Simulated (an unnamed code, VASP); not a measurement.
## ZnCu2SnS4 in two plane-wave programs

Wanted: the spread between two codes on one cell, functional and k mesh. The cell is taken from a series of runs on this material, whose earlier steps may have relaxed, scaled, displaced or heated it; both programs get it as it stands.

Main program and level: unnamed code; plane waves, with VASP 6.6.1 beside it; PBE.

## (1) Set-up

It takes space group I-4 (No. 82, tetragonal). The conventional cell has a = 5.434 Å, b = 5.434 Å, c = 10.850 Å, α = 90.00°, β = 90.00°, γ = 90.00°. Nearest to Zn lie 4 S at 2.33 Å. Nearest to Cu lie 4 S at 2.33 Å. Nearest to Sn lie 4 S at 2.41 Å. Nearest to S lie 1 Zn at 2.33 Å and 2 Cu at 2.33 Å and 1 Sn at 2.41 Å. Farther neighbours and most contacts between anions are not listed.

Coordinates:

```xyz
8
Lattice="-2.7171 2.7171 5.4248 2.7171 -2.7171 5.4248 2.7171 2.7171 -5.4248" Properties=species:S:1:pos:R:3 pbc="T T T"
Zn    2.7171    0.0000    2.7124
Cu    0.0000    0.0000    0.0000
Cu    0.0000    2.7171    2.7124
Sn    0.0000    0.0000    5.4248
S     4.1093    1.3227    1.3910
S     1.3227    1.3249   -1.3910
S    -1.3922    1.3944    6.8158
S     1.3944    1.3922    4.0338
```

## (2) VASP: single point, PBE

A single point takes one fixed geometry, so differences don't come from the geometry; what else differs is listed under the comparison.

Lines of VASP's logs that name or quote its potential files are left out.

INCAR reads:

```
SYSTEM = ZnCu2SnS4
PREC = Accurate
ENCUT = 520
EDIFF = 1E-06
NELM = 120
ISMEAR = 0
SIGMA = 0.01
LREAL = .FALSE.
ALGO = Normal
GGA = PE
NBANDS = 44
LASPH = .TRUE.
LORBIT = 11
LWAVE = .FALSE.
LCHARG = .FALSE.
ISIF = 2
GGA_COMPAT = .FALSE.
EFERMI = MIDGAP
KPAR = 2
```

POSCAR reads:

```
ZnCu2SnS4
1.0
   -2.7171000000      2.7171000000      5.4248000000
    2.7171000000     -2.7171000000      5.4248000000
    2.7171000000      2.7171000000     -5.4248000000
Zn Cu Sn S
1 2 1 4
Direct
    0.2500000000      0.7500000000      0.5000000000
    0.0000000000      0.0000000000      0.0000000000
    0.7500000000      0.2500000000      0.5000000000
    0.5000000000      0.5000000000      0.0000000000
    0.3716100000      0.8844100000      0.9996000000
    0.1155900000      0.1151900000      0.4872000000
    0.8848100000      0.3720100000      0.0004000000
    0.6279900000      0.6283900000      0.5128000000
```

KPOINTS reads:

```
Automatic mesh
0
Gamma
6 6 6
0 0 0
```

The projector-augmented-wave data sets are Zn, Cu, Sn_d and S (PBE family, release 64).

Command:

```console
$ mpirun -np 2 vasp_std
```

Numbers of over 12 decimals in the logs are rounded to 6 here.

Output:

```text
[banner, memory and clock lines left out]
running    2 mpi-ranks, on    1 nodes
 distrk:  each k-point on    1 cores,    2 groups
 distr:  one band on    1 cores,    1 groups

 POSCAR found type information on POSCAR ZnCuSnS
 POSCAR found :  4 types and       8 ions
 LDA part: xc-table for (Slater+PW92), standard interpolation
 POSCAR, INCAR and KPOINTS ok, starting setup
 FFT: planning ... GRIDC
 FFT: planning ... GRID_SOFT
 FFT: planning ... GRID
 WAVECAR not read
 entering main loop
       N       E                     dE             d eps       ncg     rms          rms(c)
DAV:   1     0.734445102624E+03    0.73445E+03   -0.32299E+04  3176   0.208E+03
DAV:   2     0.966626435900E+02   -0.63778E+03   -0.61951E+03  3168   0.525E+02
DAV:   3    -0.250865917541E+02   -0.12175E+03   -0.11912E+03  4024   0.217E+02
DAV:   4    -0.344862792714E+02   -0.93997E+01   -0.92910E+01  4408   0.604E+01
DAV:   5    -0.348804952761E+02   -0.39422E+00   -0.39343E+00  4716   0.131E+01    0.170E+01
DAV:   6    -0.342340385347E+02    0.64646E+00   -0.33847E+01  4984   0.932E+01    0.125E+01
DAV:   7    -0.323844920966E+02    0.18495E+01   -0.10101E+01  4356   0.794E+01    0.822E+00
DAV:   8    -0.326399163092E+02   -0.25542E+00   -0.36292E+00  4952   0.199E+01    0.386E+00
DAV:   9    -0.325197732796E+02    0.12014E+00   -0.12492E+00  4480   0.197E+01    0.783E-01
DAV:  10    -0.325151167841E+02    0.46565E-02   -0.96323E-02  4676   0.620E+00    0.288E-01
DAV:  11    -0.325158041494E+02   -0.68737E-03   -0.16439E-02  5016   0.236E+00    0.219E-01
DAV:  12    -0.325162664578E+02   -0.46231E-03   -0.21201E-03  4660   0.604E-01    0.806E-02
DAV:  13    -0.325164224426E+02   -0.15598E-03   -0.41601E-04  3920   0.166E-01    0.372E-02
DAV:  14    -0.325164168194E+02    0.56232E-05   -0.16763E-04  5064   0.249E-01    0.182E-02
DAV:  15    -0.325164251144E+02   -0.82950E-05   -0.50603E-05  4796   0.133E-01    0.109E-02
DAV:  16    -0.325164265792E+02   -0.14648E-05   -0.11985E-05  4348   0.554E-02    0.247E-03
DAV:  17    -0.325164267898E+02   -0.21060E-06   -0.20247E-06  2308   0.191E-02
   1 F= -.32516427E+02 E0= -.32516427E+02  d E =-.497042-115
```

Parts of OUTCAR (step 2):

```text
ion  position               nearest neighbor table
   1  0.250  0.750  0.500-   8 2.33   7 2.33   6 2.33   5 2.33
   2  0.000  0.000  0.000-   5 2.33   8 2.33   7 2.33   6 2.33
   3  0.750  0.250  0.500-   7 2.33   6 2.33   5 2.33   8 2.33
   4  0.500  0.500  0.000-   8 2.41   7 2.41   6 2.41   5 2.41
   5  0.372  0.884  1.000-   1 2.33   2 2.33   3 2.33   4 2.41
   6  0.116  0.115  0.487-   1 2.33   2 2.33   3 2.33   4 2.41
   7  0.885  0.372  0.000-   1 2.33   2 2.33   3 2.33   4 2.41
   8  0.628  0.628  0.513-   1 2.33   2 2.33   3 2.33   4 2.41

  LATTYP: Found a body centered tetragonal cell.
 ALAT       =     5.4342000000
 C/A-ratio  =     1.9965404291

 Subroutine GETGRP returns: Found  4 space group operations
 (whereof  4 operations were pure point group operations)

The static configuration has the point symmetry S_4 .

 Found     36 irreducible k-points:

   k-points           NKPTS =     36   k-points in BZ     NKDIM =     36   number of bands    NBANDS=     44

   dimension x,y,z NGX =    50 NGY =   50 NGZ =   50
   dimension x,y,z NGXF=   100 NGYF=  100 NGZF=  100

   ENCUT  =  520.0 eV  38.22 Ry    6.18 a.u.  12.36 12.36 12.36*2*pi/ulx,y,z

   NELECT =      72.0000    total number of electrons

 k-points in reciprocal lattice and weights: Automatic mesh
   0.00000000  0.00000000  0.00000000       0.005
   0.16666667  0.00000000  0.00000000       0.037
   0.33333333 -0.00000000  0.00000000       0.037
   0.50000000 -0.00000000  0.00000000       0.019
   0.16666667  0.16666667  0.00000000       0.037
   0.33333333  0.16666667  0.00000000       0.037
  -0.33333333 -0.16666667  0.50000000       0.037
   0.50000000  0.16666667  0.00000000       0.037
   0.50000000 -0.16666667 -0.33333333       0.037
[...]
-0.33333333 -0.33333333  0.33333333       0.009
   0.50000000  0.50000000  0.50000000       0.005

 average (electrostatic) potential at core
       1 -34.5964       2 -65.4803       3 -65.4514       4-102.9538       5 -87.1384
       6 -87.1384       7 -87.1384       8 -87.1384

 E-fermi :   5.0270

 k-point     1 :       0.0000    0.0000    0.0000
  band No.  band energies     occupation
    ...
     32       3.3589      2.00000
     33       3.5100      2.00000
     34       4.7860      2.00000
     35       4.7860      2.00000
     36       4.8671      2.00000
     37       5.1869      0.00000
     38       6.9159      0.00000
     39       7.7821      0.00000
     40       8.6820      0.00000
     41       8.6820      0.00000
    ...

 k-point     2 :       0.1667    0.0000    0.0000
  band No.  band energies     occupation
    ...
     32       3.4761      2.00000
     33       3.5763      2.00000
     34       4.2308      2.00000
     35       4.5803      2.00000
     36       4.7603      2.00000
     37       5.8778      0.00000
     38       7.3214      0.00000
     39       7.9801      0.00000
     40       8.4399      0.00000
     41       8.5354      0.00000
    ...

 k-point     3 :       0.3333   -0.0000    0.0000
  band No.  band energies     occupation
    ...
     32       3.5528      2.00000
     33       3.6652      2.00000
     34       3.9398      2.00000
     35       4.1521      2.00000
     36       4.5488      2.00000
     37       6.4468      0.00000
     38       7.8908      0.00000
     39       8.2020      0.00000
     40       8.3405      0.00000
     41       8.8644      0.00000
    ...

  Total        2.1462795      2.1462795      2.0401184      0.0000001      0.0000000      0.0000000
  in kB       21.4655435     21.4655435     20.4037971      0.0000009      0.0000000      0.0000000
  external PRESSURE =      21.1116280 kB  Pullay stress =       0.0000000 kB

  energy-cutoff  :      520.00
  volume of cell :      160.20
      direct lattice vectors                 reciprocal lattice vectors
    -2.717100000  2.717100000  5.424800000     0.000000000  0.184019727  0.092169297
     2.717100000 -2.717100000  5.424800000     0.184019727  0.000000000  0.092169297
     2.717100000  2.717100000 -5.424800000     0.184019727  0.184019727  0.000000000

 POSITION                                       TOTAL-FORCE (eV/Angst)
 -----------------------------------------------------------------------------------
      2.71710      0.00000      2.71240        -0.000000      0.000000      0.000000
      0.00000      0.00000      0.00000        -0.000000      0.000000     -0.000000
      0.00000      2.71710      2.71240        -0.000000      0.000000      0.000000
      0.00000      0.00000      5.42480        -0.000000      0.000000     -0.000000
      4.10934      1.32268      1.39103         0.530255     -0.139775      0.183659
      1.32268      1.32486     -1.39103        -0.139775     -0.530255     -0.183659
     -1.39224      1.39442      6.81583        -0.530255      0.139775      0.183659
      1.39442      1.39224      4.03377         0.139775      0.530255     -0.183659
 -----------------------------------------------------------------------------------
    total drift:                                0.000004      0.000004      0.000003

  FREE ENERGIE OF THE ION-ELECTRON SYSTEM (eV)
  ---------------------------------------------------
  free  energy   TOTEN  =       -32.5164267898 eV

  energy  without entropy=      -32.5164267898  energy(sigma->0) =      -32.51642679

 total charge
# of ion       s       p       d       tot
------------------------------------------
    1        0.531   0.482   9.800  10.813
    2        0.354   0.343   9.270   9.966
    3        0.353   0.343   9.271   9.967
    4        1.100   1.131  10.117  12.347
    5        1.327   2.390   0.000   3.717
    6        1.327   2.390   0.000   3.717
    7        1.327   2.390   0.000   3.717
    8        1.327   2.390   0.000   3.717
--------------------------------------------------
tot          7.645  11.860  38.457  57.962

[... 3 further parts left out ...]
```

This run has no spin polarisation, so a moment on Cu, if there is one, isn't seen.

## (3) the unnamed code: single point, PBE

The unnamed code runs on its PAW soft_1 files.

The same cell, functional and mesh now go to the unnamed code, which takes its cutoff from its data sets.

input.yaml reads:

```yaml
crystal:
  lattice:
    - [-2.7171, 2.7171, 5.4248]
    - [2.7171, -2.7171, 5.4248]
    - [2.7171, 2.7171, -5.4248]
  atoms:
    - { symbol: Zn, position: [0.25, 0.75, 0.5] }
    - { symbol: Cu, position: [0.0, 0.0, 0.0] }
    - { symbol: Cu, position: [0.75, 0.25, 0.5] }
    - { symbol: Sn, position: [0.5, 0.5, 0.0] }
    - { symbol: S, position: [0.37161, 0.88441, 0.9996] }
    - { symbol: S, position: [0.11559, 0.11519, 0.4872] }
    - { symbol: S, position: [0.88481, 0.37201, 0.0004] }
    - { symbol: S, position: [0.62799, 0.62839, 0.5128] }
kpoints:
  mp_grid: { grid: [6, 6, 6] }
hamiltonian:
  xc: pbe
  pseudopotentials: { kind: paw, paw: { folder: soft_1 } }
scf:
  occupations: { method: fixed }
  n_extra_bands: 109
output:
  optics: { e_range: [0, 25], de: 0.1, sigma: 0.2 }
```

Command:

```console
$ dft run input.yaml --threads 3 --pin off --max-ram 92160MiB --backend cuda --events-out ev --progress --plain --runs-dir out --devices 1 --max-vram 13GiB
```

Output:

```text
scf.n_extra_bands = 109 over 44 filled bands (N_el = 88.0): the run solves 153 bands
GPUs: using 1 of 1 available (devices: 1).
Engine: dft, x86_64-unknown-linux-gnu
Pseudopotentials: kind: paw
Pseudopotential: Zn, paw, valence charge 12, recommended cutoff 420 eV (normal), soft_1/Zn.paw
Pseudopotential: Cu, paw, valence charge 19, recommended cutoff 420 eV (normal), soft_1/Cu.paw
Pseudopotential: Sn, paw, valence charge 14, recommended cutoff 420 eV (normal), soft_1/Sn.paw
Pseudopotential: S, paw, valence charge 6, recommended cutoff 420 eV (normal), soft_1/S.paw
Functional definition: PBE
  parameter kappa = 0.804
  parameter beta = 0.066725
  exchange = pbe_x(kappa = kappa, mu = beta*pi^2/3)
  correlation = pbe_c(beta = beta)
device memory: the entry about to start is reckoned to put 6.8 GiB on a device that reports 36.1 GiB free (of which the cap on the GPU budget leaves the run 13.0 GiB)
GPU FFT provider: cuFFT
GPU libraries: cuBLAS 13.8.2, cuFFT 12.4.0, cuSOLVER 12.3.4
Crystal: 8 atoms, lattice volume = 160.197 Å³
Basis set: ecut = 420 eV, 3083 PW (Γ)
Bands: 153, of which v1, the nominal top of the filled ones, is band 44 counted from 1 (43 counted from 0)
Symmetry: 4 space group operations
Space group: I-4 (ITA 82), of the structure as read, at distance tolerance 5.4e-5 Å
k-points: 36 of 216 (time reversal used)
Non-local potential: Zn, projectors of the file, l = 0: 2, l = 1: 2, l = 2: 3, l = 3: 1
Non-local potential: Cu, projectors of the file, l = 0: 3, l = 1: 2, l = 2: 3, l = 3: 1
Non-local potential: Sn, projectors of the file, l = 0: 2, l = 1: 2, l = 2: 2, l = 3: 1
Non-local potential: S, projectors of the file, l = 0: 2, l = 1: 2, l = 2: 1
PAW form: soft (Blöchl's): semilocal exchange-correlation on the pseudo side does not see the compensation charge
PAW one-centre angular grid: Zn, 590 points (default); XC on 64 Gauss nodes
PAW one-centre angular grid: Cu, 590 points (default); XC on 64 Gauss nodes
PAW one-centre angular grid: Sn, 590 points (default); XC on 64 Gauss nodes
PAW one-centre angular grid: S, 110 points (default); XC on 64 Gauss nodes
Initial density: superposition of atomic densities (chi_scale 0.1, normalization cell, long waves kept (reshape's long-wave potential 0.01 eV rms))
Initial wavefunctions: pseudopotential atomic-orbital guess
GPU buffer pool allocated for 91125 grid points (all kernels)
GPU transforms: local potential and band sums: pruned to the plane-wave sphere, on 45×45×45
Functional: x = pbe(κ = 0.804, μ = 0.219515), c = pbe(β = 0.066725)
SCF iter   1: F=—  HF=-26205.935058 eV  |F-HF|=—  |Δ(HF+E_count)|=         —  Δρ=3.81e-2  dr2=1.96e0  ethr=3.10e-3  ⟨swp⟩=4.9  Hψ=19262  notcnv=0  defer=3812
preconditioner: auto → Resta (q_TF=auto, 2.469 Å⁻¹)  ε∞=1.7  [insulator: Δε(μ)=0.374 eV  Ē_g=29.242 eV  n_scr=36 (ndim 8)  ℏωp=24.9 eV  f_vac=0.000  ε∞_Penn≈1.7]
SCF iter   2: F=—  HF=-26205.595356 eV  |F-HF|=—  |Δ(HF+E_count)|=   3.40e-1  Δρ=1.62e-2  dr2=3.21e-1  ethr=2.22e-3  ⟨swp⟩=2.0  Hψ=6416  notcnv=0  defer=3840
SCF iter   3: F=—  HF=-26205.636400 eV  |F-HF|=—  |Δ(HF+E_count)|=   4.10e-2  Δρ=2.52e-2  dr2=6.37e-1  ethr=3.65e-4  ⟨swp⟩=2.0  Hψ=7369  notcnv=0  defer=3847
SCF iter   4: F=—  HF=-26205.602141 eV  |F-HF|=—  |Δ(HF+E_count)|=   3.43e-2  Δρ=1.35e-2  dr2=2.12e-1  ethr=3.65e-4  ⟨swp⟩=2.0  Hψ=6882  notcnv=0  defer=3849
SCF iter   5: F=—  HF=-26205.560314 eV  |F-HF|=—  |Δ(HF+E_count)|=   4.18e-2  Δρ=2.59e-3  dr2=8.60e-3  ethr=2.41e-4  ⟨swp⟩=2.0  Hψ=2897  notcnv=0  defer=3850
SCF iter   6: F=—  HF=-26205.559271 eV  |F-HF|=—  |Δ(HF+E_count)|=   1.04e-3  Δρ=9.01e-4  dr2=9.52e-4  ethr=9.77e-6  ⟨swp⟩=2.0  Hψ=7215  notcnv=0  defer=3851
SCF iter   7: F=—  HF=-26205.560254 eV  |F-HF|=—  |Δ(HF+E_count)|=   9.82e-4  Δρ=1.37e-3  dr2=2.09e-3  ethr=1.08e-6  ⟨swp⟩=2.0  Hψ=3411  notcnv=0  defer=3851
SCF iter   8: F=—  HF=-26205.560155 eV  |F-HF|=—  |Δ(HF+E_count)|=   9.86e-5  Δρ=2.20e-4  dr2=7.01e-5  ethr=1.08e-6  ⟨swp⟩=2.0  Hψ=3313  notcnv=0  defer=3785
SCF iter   9: F=—  HF=-26205.559661 eV  |F-HF|=—  |Δ(HF+E_count)|=   4.94e-4  Δρ=8.98e-5  dr2=1.18e-5  ethr=7.96e-8  ⟨swp⟩=2.0  Hψ=2838  notcnv=0  defer=3718
SCF iter  10: F=—  HF=-26205.559944 eV  |F-HF|=—  |Δ(HF+E_count)|=   2.83e-4  Δρ=1.36e-5  dr2=2.49e-7  ethr=1.34e-8  ⟨swp⟩=2.0  Hψ=2890  notcnv=0  defer=3718
SCF iter  11: F=—  HF=-26205.559945 eV  |F-HF|=—  |Δ(HF+E_count)|=   5.13e-7  Δρ=8.97e-6  dr2=7.87e-8  ethr=2.83e-10  ⟨swp⟩=2.0  Hψ=2906  notcnv=0  defer=3718
SCF iter  12: F=—  HF=-26205.559945 eV  |F-HF|=—  |Δ(HF+E_count)|=   1.01e-7  Δρ=5.33e-6  dr2=3.18e-8  ethr=8.94e-11  ⟨swp⟩=2.0  Hψ=2906  notcnv=0  defer=3718
SCF iter  13: F=—  HF=-26205.559945 eV  |F-HF|=—  |Δ(HF+E_count)|=   7.66e-9  Δρ=1.23e-6  dr2=1.66e-9  ethr=3.61e-11  ⟨swp⟩=2.0  Hψ=2762  notcnv=0  defer=3718
SCF iter  14: F=—  HF=-26205.559945 eV  |F-HF|=—  |Δ(HF+E_count)|=  2.07e-10  Δρ=4.16e-7  dr2=1.44e-10  ethr=1.89e-12  ⟨swp⟩=2.0  Hψ=2961  notcnv=0  defer=3718
SCF iter  15: F=—  HF=-26205.559945 eV  |F-HF|=—  |Δ(HF+E_count)|=  1.24e-10  Δρ=1.30e-7  dr2=1.85e-11  ethr=1.00e-12  ⟨swp⟩=2.0  Hψ=1969  notcnv=0  defer=3718
SCF iter  16: F=-26205.559945 eV  HF=-26205.559945 eV  |F-HF|=3.64e-12  |Δ(HF+E_count)|=  2.55e-11  Δρ=6.87e-8  dr2=5.48e-12  ethr=1.00e-12  ⟨swp⟩=18.3  Hψ=53314  notcnv=0
SCF 1 converged in 16 iterations: F = -26205.559945 eV  dr2 = 5.48e-12
  greatest PAW one-centre occupation: 1.000 electrons in one spin orbital (limit 2), on the Cu atom at site 2 (counted from 0), in its partial waves of l = 0
device memory: the entry about to start is reckoned to put 0.1 GiB on a device that reports 35.8 GiB free (of which the cap on the GPU budget leaves the run 13.0 GiB)
Optics k sum: 0 of 36 k-points
Optics k sum: 2 of 36 k-points
[...]
Optics k sum: 36 of 36 k-points
device memory: the entry about to start is reckoned to put 0.1 GiB on a device that reports 28.9 GiB free (of which the cap on the GPU budget leaves the run 13.0 GiB)
SCF converged after 16 iterations
Free energy (F): -26205.559945 eV
Harris-Foulkes:  -26205.559945 eV  (|F-HF|=3.64e-12)
Internal energy: -26205.559945 eV  (E = F + TS)
E sigma→0 (E₀):  -26205.559945 eV
Fermi energy:    8.016347 eV
--- Per-component energies (eV) ---
  E_band       = -1103.149170
  E_kinetic    = 1260.197455
  E_local      = -16262.180014  (includes V_loc(G=0)·N_el)
  E_nonlocal   = 2897.610147
  E_hartree    = 6960.187564
  E_xc         = -695.336988
  E_vxc        = -636.971510  (∫ρ·V_xc dr)
  E_paw        = -12341.583533  (= ΣΔE_a)
  E_vpaw       = -2282.182224  (= ΣTr[D̂ρ^β])
  E_aug_tail   = 0.002041  (compensation charges beyond the density's cutoff)
  E_ewald      = -8024.456617
  E_smearing   = -0.000000  (= −TS)
  E_closure    = 0.000000  (closes the sum)
  Σ components = -26205.559945   (vs F -26205.559945, Δ=0.00e0)
--- Band table (eV; the first three rows and the last of 36) ---
  k-point 0: bands = [... 40 lower, 6.6609, 7.9351, 7.9351, 8.0163, 8.3056, 10.0450, 10.9121, 11.8045, ... 105 higher]
  k-point 1: bands = [... 40 lower, 6.8024, 7.1730, 7.7187, 7.8768, 9.1205, 10.6024, 11.3189, 11.6827, ... 105 higher]
  k-point 2: bands = [... 40 lower, 6.9072, 7.0805, 7.4209, 7.7225, 9.3170, 10.9826, 11.1646, 11.7381, ... 105 higher]
  k-point 35: bands = [... 40 lower, 6.9133, 7.0063, 7.2048, 7.2048, 9.5197, 10.0817, 10.0817, 10.4676, ... 105 higher]
```

The job ended after 2.6 min (1 × NVIDIA H100 80GB HBM3 (shared by up to 6 runs) with 3 threads of AMD EPYC 7R13 (Zen 3), shared host; peak memory 3.1 GiB).

Reading the cycles: dr2 is the Hartree energy of the density residual (eV), the measure of convergence; HF is the Harris–Foulkes estimate of the energy, which meets the free energy F at convergence.

## (4) Comparison

Known differences besides the potentials themselves: fixed occupations in the unnamed code, narrow Gaussian smearing in VASP; the data sets hold 88 valence electrons in the unnamed code (on its PAW soft_1 files) and 72 in VASP; the cutoff is 420 eV in the unnamed code and 520 eV in VASP. Total energies have different zeros and are not compared.

Compared:

```
              quantity  unnamed  VASP  difference
gap on the k mesh (eV)   0.289  0.320      -0.031
```

A gap on the mesh is an upper bound, since the band edges may lie between its points.

## (5) Summary of results

```
difference in gap on the k mesh (single point, PBE) : -0.031 eV
```

**Reading.** The difference in gap on the k mesh is -0.031 eV (single point, PBE), within the 0.08 eV picked in this series as the mark of a large difference. The data sets hold unlike numbers of valence electrons (88 in the unnamed code and 72 in VASP), so part of the differences may come from the potentials. How closely two codes agree says nothing of how well the functional describes the real material.

[Lines on the potential files, build, host, timing and source positions are cut from VASP's logs without a mark.]

[Logs are printed without paths, hosts, clocks, repeated set-up lines and the standing remarks that a program may print on its own settings, such as how far it seeks lower states.]

[Hosts, paths, dates, database ids (printed as entryN), source tags and the programs' standing remarks are cut or masked in the printed files.]

[VASP runs that did not converge can be left out without a line of their own.]
